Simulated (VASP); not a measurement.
# SrMg (Pm-3m) in VASP: relaxation of cell and atoms with r2SCAN

Aim: the relaxation of cell and atoms of SrMg with r2SCAN.

Program: VASP 6.6.1. These are calculated values, not measurements. Logs are shortened: lines on timing, memory, paths and dates and some standing lists are left out, and cuts for length are marked.

### 1 The cell of the first run

The structure is cubic, space group Pm-3m (No. 221). Conventional cell: a = 3.900 Å, b = 3.900 Å, c = 3.900 Å, α = 90.00°, β = 90.00°, γ = 90.00°. Within 4.4 Å of Sr (site symmetry m-3m) lie 8 Mg at 3.38 Å and 6 Sr at 3.90 Å. Within 4.4 Å of Mg (site symmetry m-3m) lie 8 Sr at 3.38 Å and 6 Mg at 3.90 Å.

### 2 Relaxation of cell and atoms, r2SCAN

The input, POSCAR:

```
SrMg
1.0
    3.9000000000      0.0000000000      0.0000000000
    0.0000000000      3.9000000000      0.0000000000
    0.0000000000      0.0000000000      3.9000000000
Sr Mg
1 1
Direct
    0.5000000000      0.5000000000      0.5000000000
    0.0000000000      0.0000000000      0.0000000000
```

The input, INCAR.step1:

```
PREC = Accurate
ENCUT = 600
ISMEAR = -5
SIGMA = 0.1
LREAL = F
LASPH = T
NELM = 80
GGA = PE
ALGO = Normal
EDIFF = 1E-4
LWAVE = T
LCHARG = F
```

The input, INCAR.step2:

```
PREC = Accurate
ENCUT = 600
EDIFF = 1E-7
ISMEAR = -5
SIGMA = 0.1
LREAL = F
LASPH = T
NELM = 80
ALGO = Normal
ISIF = 3
LWAVE = F
LCHARG = F
METAGGA = R2SCAN
LMIXTAU = T
IBRION = 2
NSW = 100
EDIFFG = -0.002
ISTART = 1
```

The input, KPOINTS:

```
Automatic mesh
0
Gamma
  10 10 10
```

Potentials or basis: VASP PAW PBE potentials, release 64 (Sr_sv, Mg).

Started as:

```console
$ cat potpaw_PBE.64/Sr_sv/POTCAR potpaw_PBE.64/Mg/POTCAR > POTCAR
$ cp INCAR.step1 INCAR
$ mpirun -np 1 vasp_std > vasp.out
$ cp INCAR.step2 INCAR
$ mpirun -np 1 vasp_std > vasp.out
```

OUTCAR:

```text
PREC = Accurate
   ENCUT = 600
   EDIFF = 1E-7
   ISMEAR = -5
   LREAL = F
   LASPH = T
   NELM = 80
   ISIF = 3
   METAGGA = R2SCAN
   IBRION = 2
   NSW = 100
   EDIFFG = -0.002
   ISTART = 1

 ion  position               nearest neighbor table
   1  0.500  0.500  0.500-   2 3.38   2 3.38   2 3.38   2 3.38   2 3.38   2 3.38   2 3.38   2 3.38

   2  0.000  0.000  0.000-   1 3.38   1 3.38   1 3.38   1 3.38   1 3.38   1 3.38   1 3.38   1 3.38

  LATTYP: Found a simple cubic cell.
 ALAT       =     3.9000000000

  Lattice vectors:

 A1 = (   3.9000000000,   0.0000000000,   0.0000000000)
 A2 = (   0.0000000000,   3.9000000000,   0.0000000000)
 A3 = (   0.0000000000,   0.0000000000,   3.9000000000)

Analysis of symmetry for initial positions (statically):
=====================================================================
 Subroutine PRICEL returns:
 Original cell was already a primitive cell.

 Routine SETGRP: Setting up the symmetry group for a
 simple cubic supercell.

 Subroutine GETGRP returns: Found 48 space group operations
 (whereof 48 operations were pure point group operations)
 out of a pool of 48 trial point group operations.

The static configuration has the point symmetry O_h .

Analysis of symmetry for dynamics (positions and initial velocities):
=====================================================================
 Subroutine PRICEL returns:
 Original cell was already a primitive cell.

 Routine SETGRP: Setting up the symmetry group for a
 simple cubic supercell.

 Subroutine GETGRP returns: Found 48 space group operations
 (whereof 48 operations were pure point group operations)
 out of a pool of 48 trial point group operations.

The dynamic configuration has the point symmetry O_h .

 Subroutine INISYM returns: Found 48 space group operations
 (whereof 48 operations are pure point group operations),
 and found     1 'primitive' translations

----------------------------------------------------------------------------------------

                                     Primitive cell

  volume of cell :      59.3190

  direct lattice vectors                    reciprocal lattice vectors
     3.900000000  0.000000000  0.000000000     0.256410256  0.000000000  0.000000000
     0.000000000  3.900000000  0.000000000     0.000000000  0.256410256  0.000000000
     0.000000000  0.000000000  3.900000000     0.000000000  0.000000000  0.256410256

  length of vectors
     3.900000000  3.900000000  3.900000000     0.256410256  0.256410256  0.256410256

  position of ions in fractional coordinates (direct lattice)
     0.500000000  0.500000000  0.500000000
     0.000000000  0.000000000  0.000000000

  ion indices of the primitive-cell ions
   primitive index   ion index
                 1           1
                 2           2

----------------------------------------------------------------------------------------

 KPOINTS: Automatic mesh

Automatic generation of k-mesh.
 Grid dimensions read from file:
 generate k-points for:   10   10   10

 Generating k-lattice:

  Cartesian coordinates                     Fractional coordinates (reciprocal lattice)
     0.025641026  0.000000000  0.000000000     0.100000000  0.000000000  0.000000000
     0.000000000  0.025641026  0.000000000     0.000000000  0.100000000  0.000000000
     0.000000000  0.000000000  0.025641026     0.000000000  0.000000000  0.100000000

  Length of vectors
     0.025641026  0.025641026  0.025641026

  Shift w.r.t. Gamma in fractional coordinates (k-lattice)
     0.000000000  0.000000000  0.000000000

 TETIRR: Found    492 inequivalent tetrahedra from     6000

 Subroutine IBZKPT returns following result:
 ===========================================

 Found     56 irreducible k-points:

 Following reciprocal coordinates:
            Coordinates               Weight
  0.000000  0.000000  0.000000      1.000000
  0.100000  0.000000  0.000000      6.000000
  0.200000  0.000000  0.000000      6.000000
  0.300000  0.000000  0.000000      6.000000
  0.400000  0.000000  0.000000      6.000000
  0.500000  0.000000  0.000000      3.000000
[... 16 lines left out ...]
  0.200000  0.100000  0.100000     24.000000
  0.300000  0.100000  0.100000     24.000000
 [... further k-points ...]
   k-points           NKPTS =     56   k-points in BZ     NKDIM =     56   number of bands    NBANDS=     10
   number of dos      NEDOS =    301   number of ions     NIONS =      2
   total plane-waves  NPLWV =  32768
   dimension x,y,z NGX =    32 NGY =   32 NGZ =   32
   dimension x,y,z NGXF=    64 NGYF=   64 NGZF=   64
   ions per type =               1   1
   NGX,Y,Z   is equivalent  to a cutoff of  13.64, 13.64, 13.64 a.u.
   NGXF,Y,Z  is equivalent  to a cutoff of  27.28, 27.28, 27.28 a.u.
 SYSTEM =  unknown system
   PREC   = accura    normal or accurate (medium, high low for compatibility)
   ISTART =      1    job   : 0-new  1-cont  2-samecut
   ICHARG =      0    charge: 1-file 2-atom 10-const
   ISPIN  =      1    spin polarized calculation?
   LNONCOLLINEAR =      F non collinear calculations
   LSORBIT =      F    spin-orbit coupling
   LASPH  =      T    aspherical Exc in radial PAW
   ENCUT  =  600.0 eV  44.10 Ry    6.64 a.u.   7.79  7.79  7.79*2*pi/ulx,y,z
   NELM   =     80;   NELMIN=  2; NELMDL=  0     # of ELM steps
   EDIFF  = 0.1E-06   stopping-criterion for ELM
   LREAL  =      F    real-space projection
   EDIFFG = -.2E-02   stopping-criterion for IOM
   NSW    =    100    number of steps for IOM
   IBRION =      2    ionic relax: 0-MD 1-quasi-New 2-CG
   NFREE  =      1    steps in history (QN), initial steepest desc. (CG)
   ISIF   =      3    stress and relaxation
   ISYM   =      2    0-nonsym 1-usesym 2-fastsym
   POTIM  = 0.5000    time-step for ionic-motion
   TEBEG  =    0.0;   TEEND  =   0.0 temperature during run
   PSTRESS=    0.0 pullay stress
   NELECT =      12.0000    total number of electrons
   NUPDOWN=      -1.0000    fix difference up-down
   EMIN   =  10.00;   EMAX   =-10.00  energy-range for DOS
   EFERMI =   0.00;   METHOD = LEGACY
   ISMEAR =    -5;   SIGMA  =   0.10  broadening in eV -4-tet -1-fermi 0-gaus
   EFERMI_NEDOS =   21; number of points for ismear=-14 and -15
   IALGO  =     38    algorithm
   IMIX   =      4    mixing-type and parameters
     AMIX     =   0.40;   BMIX     =  1.00
     AMIX_MAG =   1.60;   BMIX_MAG =  1.00
  volume/ion in A,a.u.               =      29.66       200.15
  Fermi-wavevector in a.u.,A,eV,Ry     =   0.961031  1.816085 12.566071  0.923580
  Thomas-Fermi vector in A             =   2.090367
   LORBIT       =      0    0 simple, 1 ext, 2 COOP (PROOUT), +10 PAW based schemes
   METAGGA = R2SCAN    functional components
   LHFCALC =     F    Hartree Fock is set to
   AEXX    =    0.0000 exact exchange contribution
   IVDW    =     0    specifies the selected vdW correction
   LEPSILON=     F    determine dielectric tensor
   LRPA    =     F    only Hartree local field effects (RPA)
 conjugate gradient relaxation of ions
 non-spin polarized calculation
 Fermi weights with tetrahedron method with Bloechl corrections
  energy-cutoff  :      600.00
  volume of cell :       59.32
 maximum number of plane-waves:      2000
 NGX is ok and might be reduce to    32
   NGX = 15   NGY = 15   NGZ = 15

--------------------------------------- Ionic step        1  -------------------------------------------

 number of electron      12.0000000 magnetization

 Free energy of the ion-electron system (eV)
  ---------------------------------------------------
  ext. energy  EPLUGINS =         0.00000000
  ---------------------------------------------------
  free energy    TOTEN  =       -19.08947563 eV

  energy without entropy =      -19.08947563  energy(sigma->0) =      -19.08947563

------------------------ aborting loop because EDIFF is reached ----------------------------------------

  FORCE on cell =-STRESS in cart. coord.  units (eV):
  Direction    XX          YY          ZZ          XY          YZ          ZX
  --------------------------------------------------------------------------------------
  -------------------------------------------------------------------------------------
  Total        2.4592572      2.4592572      2.4592572      0.0000000     -0.0000000      0.0000000
  in kB       66.4233393     66.4233393     66.4233393      0.0000000     -0.0000000      0.0000000
  external PRESSURE =      66.4233393 kB  Pullay stress =       0.0000000 kB
[... 93 lines left out ...]
  energy  without entropy=      -19.3462541432  energy(sigma->0) =      -19.34625414

--------------------------------------- Ionic step        4  -------------------------------------------

 number of electron      12.0000000 magnetization

 Free energy of the ion-electron system (eV)
  ---------------------------------------------------
  ext. energy  EPLUGINS =         0.00000000
  ---------------------------------------------------
  free energy    TOTEN  =       -19.34624073 eV

  energy without entropy =      -19.34624073  energy(sigma->0) =      -19.34624073

 E-fermi :   1.8262     XC(G=0):  -8.3707

 val. band max:        1.9804088783   @ k =   0.3000   0.3000   0.3000
 cond. band min:       1.7596757977   @ k =   0.4000   0.4000   0.1000
 fundamental gap:     -0.2207330806
 Fermi energy:         1.8261818111

 k-point     1 :       0.0000    0.0000    0.0000
  band No.  band energies     occupation
      1     -35.5392      2.00000
      2     -16.8733      2.00000
      3     -16.8733      2.00000
      4     -16.8733      2.00000
      5      -3.1715      2.00000
      6       2.9120      0.00000
      7       2.9120      0.00000
      8       5.7174      0.00000
      9       5.7174      0.00000
     10       5.7174      0.00000
[... 287 lines left out ...]
 k-point    24 :       0.3000    0.1000    0.1000
  band No.  band energies     occupation
      1     -35.5337      2.00000
      2     -16.9626      2.00000
      3     -16.8773      2.00000
      4     -16.8759      2.00000
      5      -2.0639      2.00000
      6       1.3616      1.94388
      7       3.1841      0.00000
      8       4.2889      0.00000
      9       4.5445      0.00000
     10       6.1748      0.00000

 [... further k-points ...]

------------------------ aborting loop because EDIFF is reached ----------------------------------------

  FORCE on cell =-STRESS in cart. coord.  units (eV):
  Direction    XX          YY          ZZ          XY          YZ          ZX
  --------------------------------------------------------------------------------------
  -------------------------------------------------------------------------------------
  Total       -0.0019507     -0.0019507     -0.0019507      0.0000000      0.0000000      0.0000000
  in kB       -0.0423734     -0.0423734     -0.0423734      0.0000000      0.0000000      0.0000000
  external PRESSURE =      -0.0423734 kB  Pullay stress =       0.0000000 kB
[... 17 lines left out ...]
  FREE ENERGIE OF THE ION-ELECTRON SYSTEM (eV)
  ---------------------------------------------------
  free  energy   TOTEN  =       -19.3462407346 eV

  energy  without entropy=      -19.3462407346  energy(sigma->0) =      -19.34624073

 reached required accuracy - stopping structural energy minimisation
```

It took 9.8 min on 1 thread of Intel Xeon 8259CL, shared host; peak memory 0.23 GiB.

Results:

| Item | Value |
| --- | --- |
| Free energy | -19.3462 eV |
| Relaxed volume | 36.88 Å³/atom |
| Relaxed cell | a = 4.194 Å, b = 4.194 Å, c = 4.194 Å, α = 90.00°, β = 90.00°, γ = 90.00° |
| Space group after relaxing (to 0.1 Å) | Pm-3m (No. 221) |
| Energy gained by relaxing | 128.4 meV/atom |
| Ionic steps | 4 |
| Pressure after relaxing | 0.0 GPa |
| Band gap on the k mesh | zero (bands 6 and 7 overlap by 1.61 eV) |

The path:
```
step  energy change (eV)  largest force (eV/Å)  pressure (GPa)  volume (Å³)
   1              0.0000                0.0000            6.64        59.32
   2             -0.2456                0.0000            1.00        70.51
   3             -0.2568                0.0000           -0.10        74.11
   4             -0.2568                0.0000            0.00        73.76
```

Final structure:
```
Sr Mg
1.0
     4.19373    0.00000    0.00000
     0.00000    4.19373    0.00000
     0.00000    0.00000    4.19373
Sr Mg
1 1
Direct
  0.50000 0.50000 0.50000
  0.00000 0.00000 0.00000
```

Levels at points of the mesh, in eV from the Fermi level:
| k point | band 4 | band 5 | band 6 | band 7 | band 8 | band 9 |
| --- | --- | --- | --- | --- | --- | --- |
| (0.00, 0.00, 0.00) | -18.70 | -5.00 | 1.09 | 1.09 | 3.89 | 3.89 |
| (0.50, 0.00, 0.00) | -18.69 | -2.83 | -2.27 | 2.05 | 2.46 | 2.46 |
| (0.50, 0.50, 0.00) | -18.67 | -2.17 | -0.11 | -0.11 | 0.59 | 3.40 |
| (0.50, 0.50, 0.50) | -18.80 | -0.52 | -0.52 | -0.52 | 0.79 | 3.30 |

Caveat: the volume moved by over 15 % at a fixed basis, so the end points are rough; the PAW data sets were made with another functional, which shifts forces and pressure a little; tetrahedron occupations give inexact forces and stress in metals. Zero-point motion and thermal expansion aren't in these numbers.
